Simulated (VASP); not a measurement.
# TlF: NMR shieldings

What are the shielding tensors of TlF? The cell has space group I4/mmm. The start is a cell from a database of measured crystal structures.

Calculated with VASP 6.6.1; LDA; plane waves and PAW (Tl_d, F), in the first sound run; inputs show where later runs differ.

**1. The starting structure**

Symmetry: I4/mmm, No. 139, tetragonal system. The conventional cell has a = 3.804 Å, b = 3.804 Å, c = 6.120 Å, α = 90.00°, β = 90.00°, γ = 90.00°. Nearest to Tl lie 4 F at 2.69 Å. Nearest to F lie 4 Tl at 2.69 Å. Farther neighbours and most contacts between anions are not listed.

As a file:

```cif
data_structure
_symmetry_space_group_name_H-M 'P 1'
_symmetry_Int_Tables_number 1
_cell_length_a 4.0742
_cell_length_b 4.0742
_cell_length_c 4.0742
_cell_angle_alpha 124.341
_cell_angle_beta 124.341
_cell_angle_gamma 82.633
_cell_volume 44.28
loop_
_atom_site_label
_atom_site_type_symbol
_atom_site_fract_x
_atom_site_fract_y
_atom_site_fract_z
_atom_site_occupancy
Tl1 Tl 0.00000 0.00000 0.00000 1
F2 F 0.50000 0.50000 0.00000 1
```

**2. Ground state**

Linear response needs an insulator, so the gap is checked first.

INCAR reads:

```
SYSTEM = TlF
PREC = Accurate
ENCUT = 520
EDIFF = 1E-07
NELM = 100
ISMEAR = 0
SIGMA = 0.01
LREAL = .FALSE.
ALGO = Normal
GGA = CA
NBANDS = 16
LORBIT = 11
LWAVE = .FALSE.
LCHARG = .FALSE.
KPAR = 2
```

POSCAR reads:

```
TlF
1.0
   -1.9020000000      1.9020000000      3.0600000000
    1.9020000000     -1.9020000000      3.0600000000
    1.9020000000      1.9020000000     -3.0600000000
Tl F
1 1
Direct
    0.0000000000      0.0000000000      0.0000000000
    0.5000000000      0.5000000000      0.0000000000
```

KPOINTS reads:

```
Automatic mesh
0
Gamma
7 7 7
0 0 0
```

PAW data sets: Tl_d and F (PBE family, release 64).

The run is started by

```console
$ mpirun -np 2 vasp_std
```

Output:

```text
[banner, memory and clock lines left out]
running    2 mpi-ranks, on    1 nodes
 distrk:  each k-point on    1 cores,    2 groups
 distr:  one band on    1 cores,    1 groups

 POSCAR found type information on POSCAR TlF
 POSCAR found :  2 types and       2 ions
|                                                                             |
|               ----> ADVICE to this user running VASP <----                  |
|                                                                             |
|     You enforced a specific xc type in the INCAR file but a different       |
|     [... a line on the potential file left out ...]
|     I HOPE YOU KNOW WHAT YOU ARE DOING!                                     |
|                                                                             |

 LDA part: xc-table for (Slater(with rela. corr.)+CA(PZ))
 , standard interpolation
 POSCAR, INCAR and KPOINTS ok, starting setup
 FFT: planning ... GRIDC
 FFT: planning ... GRID_SOFT
 FFT: planning ... GRID
 WAVECAR not read
 entering main loop
       N       E                     dE             d eps       ncg     rms          rms(c)
DAV:   1     0.987875274875E+02    0.98788E+02   -0.10984E+04  1328   0.115E+03
DAV:   2    -0.673871976937E+01   -0.10553E+03   -0.10192E+03  1520   0.266E+02
DAV:   3    -0.954690774386E+01   -0.28082E+01   -0.28042E+01  1592   0.417E+01
DAV:   4    -0.955856668415E+01   -0.11659E-01   -0.11659E-01  1656   0.295E+00
DAV:   5    -0.955866534669E+01   -0.98663E-04   -0.98662E-04  1688   0.271E-01    0.545E+00
DAV:   6    -0.850825110522E+01    0.10504E+01   -0.43356E+00  1304   0.189E+01    0.315E+00
DAV:   7    -0.846293222955E+01    0.45319E-01   -0.38031E-01  1400   0.428E+00    0.154E+00
DAV:   8    -0.842893241222E+01    0.34000E-01   -0.78846E-02  1456   0.235E+00    0.265E-01
DAV:   9    -0.842853433216E+01    0.39808E-03   -0.63624E-03  1696   0.484E-01    0.946E-02
DAV:  10    -0.842864691254E+01   -0.11258E-03   -0.88617E-04  1504   0.240E-01    0.408E-02
DAV:  11    -0.842862905417E+01    0.17858E-04   -0.46930E-04  1448   0.157E-01    0.249E-02
DAV:  12    -0.842860718179E+01    0.21872E-04   -0.11586E-04  1464   0.714E-02    0.607E-03
DAV:  13    -0.842860638147E+01    0.80033E-06   -0.10233E-05  1584   0.216E-02    0.122E-03
DAV:  14    -0.842860642769E+01   -0.46221E-07   -0.51966E-07  1592   0.458E-03
   1 F= -.84286064E+01 E0= -.84286064E+01  d E =-.248849E-98
```

Elapsed: 15 s, on 2 MPI ranks of AMD EPYC 7R43, shared host; peak memory 0.25 GiB.

The logs omit lines about the potential files and the build; timing stands in the text.

OUTCAR, selected parts (step 2):

```text
ion  position               nearest neighbor table
   1  0.000  0.000  0.000-   2 2.69   2 2.69   2 2.69   2 2.69
   2  0.500  0.500  0.000-   1 2.69   1 2.69   1 2.69   1 2.69

  LATTYP: Found a body centered tetragonal cell.
 ALAT       =     3.8040000000
 C/A-ratio  =     1.6088328076

 Subroutine GETGRP returns: Found 16 space group operations
 (whereof 16 operations were pure point group operations)

The static configuration has the point symmetry D_4h.

 Found     40 irreducible k-points:

   k-points           NKPTS =     40   k-points in BZ     NKDIM =     40   number of bands    NBANDS=     16

   dimension x,y,z NGX =    30 NGY =   30 NGZ =   30
   dimension x,y,z NGXF=    60 NGYF=   60 NGZF=   60

   ENCUT  =  520.0 eV  38.22 Ry    6.18 a.u.   7.58  7.58  7.58*2*pi/ulx,y,z

   NELECT =      20.0000    total number of electrons

 k-points in reciprocal lattice and weights: Automatic mesh
   0.00000000  0.00000000  0.00000000       0.003
   0.14285714  0.00000000  0.00000000       0.023
   0.28571429  0.00000000 -0.00000000       0.023
   0.42857143  0.00000000 -0.00000000       0.023
   0.14285714  0.14285714 -0.00000000       0.023
   0.28571429  0.14285714 -0.00000000       0.047
   0.42857143  0.14285714 -0.00000000       0.047
  -0.42857143  0.14285714  0.00000000       0.047
  -0.28571429  0.14285714  0.00000000       0.047
[...]
-0.42857143  0.42857143  0.42857143       0.012
  -0.42857143 -0.42857143  0.42857143       0.006

 average (electrostatic) potential at core
       1 -85.4648       2 -75.2349

 E-fermi :   1.8890

 k-point     1 :       0.0000    0.0000    0.0000
  band No.  band energies     occupation
    ...
      6      -7.3420      2.00000
      7      -3.0996      2.00000
      8      -0.8732      2.00000
      9      -0.8732      2.00000
     10      -0.5901      2.00000
     11      10.3613      0.00000
     12      11.9643      0.00000
     13      11.9643      0.00000
     14      13.9038      0.00000
     15      14.5396      0.00000
    ...

 k-point     2 :       0.1429    0.0000    0.0000
  band No.  band energies     occupation
    ...
      6      -7.3739      2.00000
      7      -3.2106      2.00000
      8      -0.7903      2.00000
      9      -0.6547      2.00000
     10      -0.4134      2.00000
     11       8.9306      0.00000
     12      10.4815      0.00000
     13      11.4176      0.00000
     14      13.0850      0.00000
     15      15.3534      0.00000
    ...

 k-point     3 :       0.2857    0.0000   -0.0000
  band No.  band energies     occupation
    ...
      6      -7.4147      2.00000
      7      -3.3333      2.00000
      8      -0.6008      2.00000
      9      -0.5805      2.00000
     10       0.4482      2.00000
     11       6.2648      0.00000
     12       9.1695      0.00000
     13      10.4876      0.00000
     14      12.6941      0.00000
     15      15.9643      0.00000
    ...

  Total       -0.6241539     -0.6241539     -1.3083761      0.0000000      0.0000000      0.0000000
  in kB      -22.5839467    -22.5839467    -47.3413628      0.0000000      0.0000000      0.0000000
  external PRESSURE =     -30.8364187 kB  Pullay stress =       0.0000000 kB

  energy-cutoff  :      520.00
  volume of cell :       44.28
      direct lattice vectors                 reciprocal lattice vectors
    -1.902000000  1.902000000  3.060000000     0.000000000  0.262881178  0.163398693
     1.902000000 -1.902000000  3.060000000     0.262881178  0.000000000  0.163398693
     1.902000000  1.902000000 -3.060000000     0.262881178  0.262881178  0.000000000

 POSITION                                       TOTAL-FORCE (eV/Angst)
 -----------------------------------------------------------------------------------
      0.00000      0.00000      0.00000        -0.000000     -0.000000     -0.000000
      0.00000      0.00000      3.06000         0.000000      0.000000      0.000000
 -----------------------------------------------------------------------------------
    total drift:                                0.000000     -0.000000      0.000000

  FREE ENERGIE OF THE ION-ELECTRON SYSTEM (eV)
  ---------------------------------------------------
  free  energy   TOTEN  =        -8.4286064277 eV

  energy  without entropy=       -8.4286064277  energy(sigma->0) =       -8.42860643

 total charge
# of ion       s       p       d       tot
------------------------------------------
    1        1.291   0.122   9.676  11.089
    2        1.735   4.264   0.000   5.999
--------------------------------------------------
tot          3.026   4.386   9.676  17.088

[... 3 further parts left out ...]
```

The gap is read on the k-mesh alone, so it is an upper bound where the band edges lie off the mesh. The PAW data sets were made with PBE, though LDA sets exist; this is a small mismatch.

This step gave:

| Quantity | Value |
| --- | --- |
| free energy (TOTEN) | -8.429 eV |
| Fermi energy | 1.889 eV |
| pressure | -3.084 GPa |
| gap on the k-mesh | 2.403 eV |
| least direct gap on the k-mesh | 2.405 eV |

The cell has a gap of 2.40 eV on this mesh and a pressure of -3.1 GPa, which holds the misfit of the given cell and coordinates with this functional, and any error of cutoff, mesh and data sets. Spin-orbit coupling is left out, which can shift or reorder these edges.

(Continued in part 2 of 2.)

[Lines on the potential files, build, host, timing and source positions are cut from VASP's logs without a mark.]

[Logs are printed without paths, hosts, clocks, repeated set-up lines and the standing remarks that a program may print on its own settings, such as how far it seeks lower states.]

[Hosts, paths, dates, database ids (printed as entryN), source tags and the programs' standing remarks are cut or masked in the printed files.]
